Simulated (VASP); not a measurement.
# Cr2O3 (Eskolaite): convergence with the number of MPI ranks and smearing

How sensitive are energy, pressure and forces of Cr2O3 (Eskolaite) to the number of MPI ranks and smearing? The series runs use PBEsol. The number of MPI ranks tried: 1 ranks; 2 ranks; 4 ranks; 8 ranks. The smearing tried: ISMEAR = -1, SIGMA = 0.01; ISMEAR = -1, SIGMA = 0.05; ISMEAR = -1, SIGMA = 0.1; ISMEAR = -1, SIGMA = 0.2; ISMEAR = -1, SIGMA = 0.5; ISMEAR = 1, SIGMA = 0.01; ISMEAR = 1, SIGMA = 0.05; ISMEAR = 1, SIGMA = 0.1; ISMEAR = 1, SIGMA = 0.2; ISMEAR = 1, SIGMA = 0.5; ISMEAR = -5. The start is a cell from a database of measured crystal structures.

Calculated with VASP 6.6.1; PBEsol, spin-polarised from a ferromagnetic start; plane waves and PAW (Cr_pv, O).

This is a report of a sequence of runs, with most program output left out.

## 1. The structure

Symmetry: R-3c, No. 167, trigonal system. The conventional cell has a = 4.957 Å, b = 4.957 Å, c = 13.592 Å, α = 90.00°, β = 90.00°, γ = 120.00°. Nearest to Cr lie 6 O at 1.96 to 2.01 Å. O has 4 Cr at 1.96 to 2.01 Å nearest. Farther neighbours and most contacts between anions are not listed.

Coordinates:

```
Cr O
1.0
     2.47850    1.43096    4.53077
    -2.47850    1.43096    4.53077
     0.00000   -2.86193    4.53077
Cr O
4 6
Direct
  0.34748 0.34748 0.34748
  0.15252 0.15252 0.15252
  0.65252 0.65252 0.65252
  0.84748 0.84748 0.84748
  0.55580 0.94420 0.25000
  0.25000 0.55580 0.94420
  0.94420 0.25000 0.55580
  0.44420 0.05580 0.75000
  0.75000 0.44420 0.05580
  0.05580 0.75000 0.44420
```

## 2. Number of MPI ranks: 1 ranks

The same run on more MPI ranks shows how well it scales. PBEsol restores the gradient expansion of exchange and is tuned for the cells of solids.

INCAR reads:

```
SYSTEM = Cr2O3
PREC = Accurate
ENCUT = 520
EDIFF = 1E-06
NELM = 100
ISMEAR = -1
SIGMA = 0.05
LREAL = .FALSE.
ALGO = Normal
GGA = PS
NBANDS = 64
ISPIN = 2
MAGMOM = 3 3 3 3 0 0 0 0 0 0
LASPH = .TRUE.
LMAXMIX = 4
LORBIT = 11
LWAVE = .FALSE.
LCHARG = .FALSE.
ISIF = 2
```

POSCAR reads:

```
Cr2O3
1.0
    2.4785000000      1.4309626422      4.5307666667
   -2.4785000000      1.4309626422      4.5307666667
    0.0000000000     -2.8619252844      4.5307666667
Cr O
4 6
Direct
    0.3474800000      0.3474800000      0.3474800000
    0.1525200000      0.1525200000      0.1525200000
    0.6525200000      0.6525200000      0.6525200000
    0.8474800000      0.8474800000      0.8474800000
    0.5558000000      0.9442000000      0.2500000000
    0.2500000000      0.5558000000      0.9442000000
    0.9442000000      0.2500000000      0.5558000000
    0.4442000000      0.0558000000      0.7500000000
    0.7500000000      0.4442000000      0.0558000000
    0.0558000000      0.7500000000      0.4442000000
```

KPOINTS reads:

```
Automatic mesh
0
Gamma
5 5 5
0 0 0
```

The projector-augmented-wave data sets are Cr_pv and O (PBE family, release 64).

Started as:

```bash
$ mpirun -np 1 vasp_std
```

It took 1.9 min on 1 MPI rank of Intel Xeon 6975P-C (Granite Rapids), shared host; peak memory 0.37 GiB.

The magnetic state follows from one typed start and may not be the lowest. Experiment finds antiferromagnetic order in this phase (below 307 K, arxiv:2307.11956), so this ferromagnetic run describes another state. The gap is read on the k-mesh alone, so it is an upper bound where the band edges lie off the mesh. The PAW data sets were made with PBE, which is usual practice but a small mismatch for other functionals.

This step gave:

```yaml
electronic_steps: 16
electrons: 84
bands: 64
irreducible_k_points: 19
symmetry_operations: 12
free_energy_toten: -91.6035 eV
energy_at_zero_smearing: -91.6032 eV
fermi_energy: 7.622 eV
pressure: -0.8298 GPa
moment_of_the_cell_from_the_last_line_of_the_log: 12.00 μB
metallic: no
valence_top_at_k: 0, 0, 0
conduction_bottom_at_k: -0.4, 0.2, 0
least_direct_gap_at_k: 0, 0, 0
gap_on_the_k_mesh: 0.4586 eV
least_direct_gap_on_the_k_mesh: 0.6394 eV
```

Spin moment in the PAW sphere by atom:

| atom | spin moment in the PAW sphere (μB) |
| --- | --- |
| Cr1 | 2.86 |
| Cr2 | 2.86 |
| Cr3 | 2.86 |
| Cr4 | 2.86 |
| O5 | -0.01 |
| O6 | -0.01 |
| O7 | -0.01 |
| O8 | -0.01 |
| O9 | -0.01 |
| O10 | -0.01 |

The series starts at -9.1603 eV an atom and -0.83 GPa, after 16 cycles in 1.9 min.

## 3. Number of MPI ranks: 2 ranks

Changes to INCAR since step 2:

```diff
@@ -18,2 +18,3 @@
 LCHARG = .FALSE.
+KPAR = 2
 ISIF = 2
```

POSCAR is that of step 2.

KPOINTS is that of step 2.

Started as:

```bash
$ mpirun -np 2 vasp_std
```

Run time: 62 s. Hardware: 2 MPI ranks; peak memory 0.74 GiB.

Against the first of the series the energy stays within 0.01 meV an atom and the pressure within 0.01 GPa, after 16 cycles in 62 s.

## 4. Number of MPI ranks: 4 ranks

Changes to INCAR since step 3:

```diff
@@ -18,3 +18,3 @@
 LCHARG = .FALSE.
-KPAR = 2
+KPAR = 4
 ISIF = 2
```

POSCAR is that of step 3.

KPOINTS is that of step 3.

Started as:

```bash
$ mpirun -np 4 vasp_std
```

It took 35 s on 4 MPI ranks; peak memory 1.5 GiB.

Against the first of the series the energy stays within 0.01 meV an atom and the pressure within 0.01 GPa, after 16 cycles in 35 s.

## 5. Number of MPI ranks: 8 ranks

Changes to INCAR since step 4:

```diff
@@ -18,3 +18,3 @@
 LCHARG = .FALSE.
-KPAR = 4
+KPAR = 8
 ISIF = 2
```

POSCAR is that of step 4.

KPOINTS is that of step 4.

Started as:

```bash
$ mpirun -np 8 vasp_std
```

Wall time 32 s (8 MPI ranks); peak memory 3.1 GiB.

Against the first of the series the energy stays within 0.01 meV an atom and the pressure within 0.01 GPa, after 16 cycles in 32 s.

## 6. The number of MPI ranks series as a table

This step: convergence of PBEsol results with the layout; plane waves and PAW (VASP 6.6.1).

No new run; the numbers come from the runs before.

Differences are taken from the run with 1 ranks. Results of the series, by row:

| setting | status | energy less the reference (meV/atom) | pressure (GPa) | largest force difference (meV/Å) | gap (eV) | moment (μB) | SCF cycles | wall time (s) |
| --- | --- | --- | --- | --- | --- | --- | --- | --- |
| 1 ranks | converged | 0 | -0.8298 | 0 | 0.4586 | 12 | 16 | 112 |
| 2 ranks | converged | 0 | -0.8298 | 0 | 0.4586 | 12 | 16 | 62 |
| 4 ranks | converged | 0 | -0.8298 | 0 | 0.4586 | 12 | 16 | 35 |
| 8 ranks | converged | 0 | -0.8298 | 0 | 0.4586 | 12 | 16 | 32 |

## 7. Smearing: ISMEAR = -1, SIGMA = 0.01

This step: PBEsol, spin-polarised from a ferromagnetic start; plane waves and PAW (Cr_pv, O) (VASP 6.6.1).

With a gap, smearing should do nothing until its tail reaches across the gap.

Changes to INCAR since step 5:

```diff
@@ -6,3 +6,3 @@
 ISMEAR = -1
-SIGMA = 0.05
+SIGMA = 0.01
 LREAL = .FALSE.
```

POSCAR is that of step 5.

KPOINTS is that of step 5.

Started as:

```bash
$ mpirun -np 8 vasp_std
```

Elapsed: 32 s, on 8 MPI ranks; peak memory 3 GiB; 3.3 min of CPU time.

Numbers from this step:

* free energy (TOTEN): -91.6034 eV
* Fermi energy: 7.640 eV
* pressure: -0.8150 GPa
* gap on the k-mesh: 0.4591 eV
* least direct gap on the k-mesh: 0.6400 eV

The series starts at -9.1603 eV an atom and -0.81 GPa, after 16 cycles in 32 s. The entropy term T·S comes to 0.00 meV an atom in size.

## 8. Smearing: ISMEAR = -1, SIGMA = 0.05

Changes to INCAR since step 7:

```diff
@@ -6,3 +6,3 @@
 ISMEAR = -1
-SIGMA = 0.01
+SIGMA = 0.05
 LREAL = .FALSE.
```

POSCAR is that of step 7.

KPOINTS is that of step 7.

Started as:

```bash
$ mpirun -np 8 vasp_std
```

Run time: 32 s. Hardware: 8 MPI ranks; peak memory 3.1 GiB.

Against the run before the energy at zero width moves by +0.02 meV an atom and the pressure by -0.01 GPa, after 16 cycles in 32 s. The entropy term T·S comes to 0.06 meV an atom in size.

## 9. Smearing: ISMEAR = -1, SIGMA = 0.1

Changes to INCAR since step 8:

```diff
@@ -6,3 +6,3 @@
 ISMEAR = -1
-SIGMA = 0.05
+SIGMA = 0.1
 LREAL = .FALSE.
```

POSCAR is that of step 8.

KPOINTS is that of step 8.

Started as:

```bash
$ mpirun -np 8 vasp_std
```

Elapsed: 34 s, on 8 MPI ranks; peak memory 3.1 GiB.

Against the run before the energy at zero width moves by +0.58 meV an atom and the pressure by -0.12 GPa, after 17 cycles in 34 s. The entropy term T·S comes to 2.04 meV an atom in size.

## 10. Smearing: ISMEAR = -1, SIGMA = 0.2

Changes to INCAR since step 9:

```diff
@@ -6,3 +6,3 @@
 ISMEAR = -1
-SIGMA = 0.1
+SIGMA = 0.2
 LREAL = .FALSE.
```

POSCAR is that of step 9.

KPOINTS is that of step 9.

Started as:

```bash
$ mpirun -np 8 vasp_std
```

The job ended after 34 s (8 MPI ranks; peak memory 3.1 GiB; 3.5 min of CPU time).

Against the run before the energy at zero width moves by +6.94 meV an atom and the pressure by -0.95 GPa, after 17 cycles in 34 s. The entropy term T·S comes to 31.68 meV an atom in size.

## 11. Smearing: ISMEAR = -1, SIGMA = 0.5

Changes to INCAR since step 10:

```diff
@@ -6,3 +6,3 @@
 ISMEAR = -1
-SIGMA = 0.2
+SIGMA = 0.5
 LREAL = .FALSE.
```

POSCAR is that of step 10.

KPOINTS is that of step 10.

Started as:

```bash
$ mpirun -np 8 vasp_std
```

Run time: 32 s. Hardware: 8 MPI ranks; peak memory 3 GiB.

The k-mesh is coarse for a metal. Oxides and halides of Cr are often magnetic insulators, and a metal at this level, without U or exact exchange, may be an artefact.

Against the run before the energy at zero width moves by +82.56 meV an atom and the pressure by -3.85 GPa, after 16 cycles in 32 s. The entropy term T·S comes to 540.15 meV an atom in size.

## 12. Smearing: ISMEAR = 1, SIGMA = 0.01

Changes to INCAR since step 11:

```diff
@@ -5,4 +5,4 @@
 NELM = 100
-ISMEAR = -1
-SIGMA = 0.5
+ISMEAR = 1
+SIGMA = 0.01
 LREAL = .FALSE.
```

POSCAR is that of step 11.

KPOINTS is that of step 11.

Started as:

```bash
$ mpirun -np 8 vasp_std
```

Run time: 32 s. Hardware: 8 MPI ranks; peak memory 3.1 GiB.

Methfessel-Paxton smearing is not meant for a cell with a gap.

Against the first of the series the energy at zero width stays within 0.01 meV an atom and the pressure within 0.01 GPa, after 16 cycles in 32 s. The entropy term T·S comes to 0.00 meV an atom in size.

## 13. Smearing: ISMEAR = 1, SIGMA = 0.05

Changes to INCAR since step 12:

```diff
@@ -6,3 +6,3 @@
 ISMEAR = 1
-SIGMA = 0.01
+SIGMA = 0.05
 LREAL = .FALSE.
```

POSCAR is that of step 12.

KPOINTS is that of step 12.

Started as:

```bash
$ mpirun -np 8 vasp_std
```

The job ended after 32 s (8 MPI ranks; peak memory 3.1 GiB; 3.3 min of CPU time).

Against the run before the energy at zero width stays within 0.01 meV an atom and the pressure within 0.01 GPa, after 16 cycles in 32 s. The entropy term T·S comes to 0.01 meV an atom in size.

## 14. Smearing: ISMEAR = 1, SIGMA = 0.1

Changes to INCAR since step 13:

```diff
@@ -6,3 +6,3 @@
 ISMEAR = 1
-SIGMA = 0.05
+SIGMA = 0.1
 LREAL = .FALSE.
```

POSCAR is that of step 13.

KPOINTS is that of step 13.

Started as:

```bash
$ mpirun -np 8 vasp_std
```

Run time: 32 s. Hardware: 8 MPI ranks; peak memory 3.1 GiB; 3.3 min of CPU time.

Against the run before the energy at zero width moves by +0.01 meV an atom while the pressure stays within 0.01 GPa, after 16 cycles in 32 s. The entropy term T·S comes to 0.06 meV an atom in size.

## 15. Smearing: ISMEAR = 1, SIGMA = 0.2

Changes to INCAR since step 14:

```diff
@@ -6,3 +6,3 @@
 ISMEAR = 1
-SIGMA = 0.1
+SIGMA = 0.2
 LREAL = .FALSE.
```

POSCAR is that of step 14.

KPOINTS is that of step 14.

Started as:

```bash
$ mpirun -np 8 vasp_std
```

Run time: 32 s. Hardware: 8 MPI ranks; peak memory 3.1 GiB.

Against the run before the energy at zero width moves by -0.04 meV an atom while the pressure stays within 0.01 GPa, after 16 cycles in 32 s. The entropy term T·S comes to 0.57 meV an atom in size.

## 16. Smearing: ISMEAR = 1, SIGMA = 0.5

Changes to INCAR since step 15:

```diff
@@ -6,3 +6,3 @@
 ISMEAR = 1
-SIGMA = 0.2
+SIGMA = 0.5
 LREAL = .FALSE.
```

POSCAR is that of step 15.

KPOINTS is that of step 15.

Started as:

```bash
$ mpirun -np 8 vasp_std
```

It took 34 s on 8 MPI ranks; peak memory 3.1 GiB; 3.6 min of CPU time.

Against the run before the energy at zero width moves by -0.02 meV an atom and the pressure by +0.12 GPa, after 17 cycles in 34 s. The entropy term T·S comes to 17.33 meV an atom in size.

## 17. Smearing: ISMEAR = -5

Changes to INCAR since step 16:

```diff
@@ -5,4 +5,4 @@
 NELM = 100
-ISMEAR = 1
-SIGMA = 0.5
+ISMEAR = -5
+SIGMA = 0.05
 LREAL = .FALSE.
```

POSCAR is that of step 16.

KPOINTS is that of step 16.

Started as:

```bash
$ mpirun -np 8 vasp_std
```

Elapsed: 32 s, on 8 MPI ranks; peak memory 3.1 GiB.

Against the first of the series the energy at zero width stays within 0.01 meV an atom; the pressure moves by +0.01 GPa, after 16 cycles in 32 s.

## 18. The smearing series as a table

This step: convergence of PBEsol results with the smearing; plane waves and PAW (VASP 6.6.1).

This step runs nothing: it gathers the runs above.

One cell and one 5×5×5 mesh. Free energy against width, by row:

| Fermi-Dirac width σ (eV) | free energy less that at the narrowest width (meV/atom) |
| --- | --- |
| 0.01 | 0 |
| 0.05 | -0.01 |
| 0.1 | -0.42 |
| 0.2 | -8.3 |
| 0.5 | -180 |

Differences are taken from the run with ISMEAR = -1, SIGMA = 0.01. Results of the series, by row:

| setting | status | energy less the reference (meV/atom) | pressure (GPa) | largest force difference (meV/Å) | gap (eV) | moment (μB) | SCF cycles | wall time (s) |
| --- | --- | --- | --- | --- | --- | --- | --- | --- |
| ISMEAR = -1, SIGMA = 0.01 | converged | 0 | -0.815 | 0 | 0.4591 | 12 | 16 | 32 |
| ISMEAR = -1, SIGMA = 0.05 | converged | 0.0203 | -0.8298 | 0.945 | 0.4586 | 12 | 16 | 32 |
| ISMEAR = -1, SIGMA = 0.1 | converged | 0.5974 | -0.9518 | 18.77 | 0.448 | 11.96 | 17 | 34 |
| ISMEAR = -1, SIGMA = 0.2 | converged | 7.54 | -1.904 | 123.7 | 0.3537 | 11.6 | 17 | 34 |
| ISMEAR = -1, SIGMA = 0.5 | converged | 90.1 | -5.755 | 527.2 | - | 8.019 | 16 | 32 |
| ISMEAR = 1, SIGMA = 0.01 | converged | 2.00e-6 | -0.8156 | 0.024 | 0.4591 | 12 | 16 | 32 |
| ISMEAR = 1, SIGMA = 0.05 | converged | -0.00113 | -0.8143 | 0.165 | 0.4591 | 12 | 16 | 32 |
| ISMEAR = 1, SIGMA = 0.1 | converged | 0.004516 | -0.812 | 0.445 | 0.4591 | 12 | 16 | 32 |
| ISMEAR = 1, SIGMA = 0.2 | converged | -0.03336 | -0.8104 | 4.434 | 0.4595 | 12 | 16 | 32 |
| ISMEAR = 1, SIGMA = 0.5 | converged | -0.0557 | -0.6882 | 23.88 | 0.4821 | 12.09 | 17 | 34 |
| ISMEAR = -5 | converged | -5.00e-6 | -0.8097 | 0.049 | 0.4591 | 12 | 16 | 32 |

## 19. Results

```json
{"wall time from fewest to most ranks": "1.9 min to 32 s", "spread of the pressure over the smearing": "5.07 GPa", "spread of the energy over the smearing": "90.2 meV/atom"}
```

On 8 ranks the run uses the cores at 44 % of the efficiency of 1. The usual rule keeps the entropy term T·S under 1 meV an atom, which holds up to a width of 0.05 eV for Fermi-Dirac and 0.2 eV for first-order Methfessel-Paxton. That rule is made for Methfessel-Paxton; with the other schemes the zero-width estimate is the energy to use. Farthest in energy from the narrowest smearing lies ISMEAR = -1, SIGMA = 0.5 (+90.1 meV an atom, -4.94 GPa, 527.2 meV/Å in forces). On a fixed mesh a narrow width is not the exact answer for a metal: it samples the Fermi surface more noisily. Going from 1 ranks to 8 ranks shortens the run by a factor of 3.5; on a shared host such times are rough.

[Lines on the potential files, build, host, timing and source positions are cut from VASP's logs without a mark.]

[Logs are printed without paths, hosts, clocks, repeated set-up lines and the standing remarks that a program may print on its own settings, such as how far it seeks lower states.]

[Hosts, paths, dates, database ids (printed as entryN), source tags and the programs' standing remarks are cut or masked in the printed files.]

[A measured line is paired with the nearest computed mode of its activity, which favours agreement.]

[In band tables of VASP the shares of atoms and orbitals are scaled to a sum of 1 inside the atoms' spheres.]
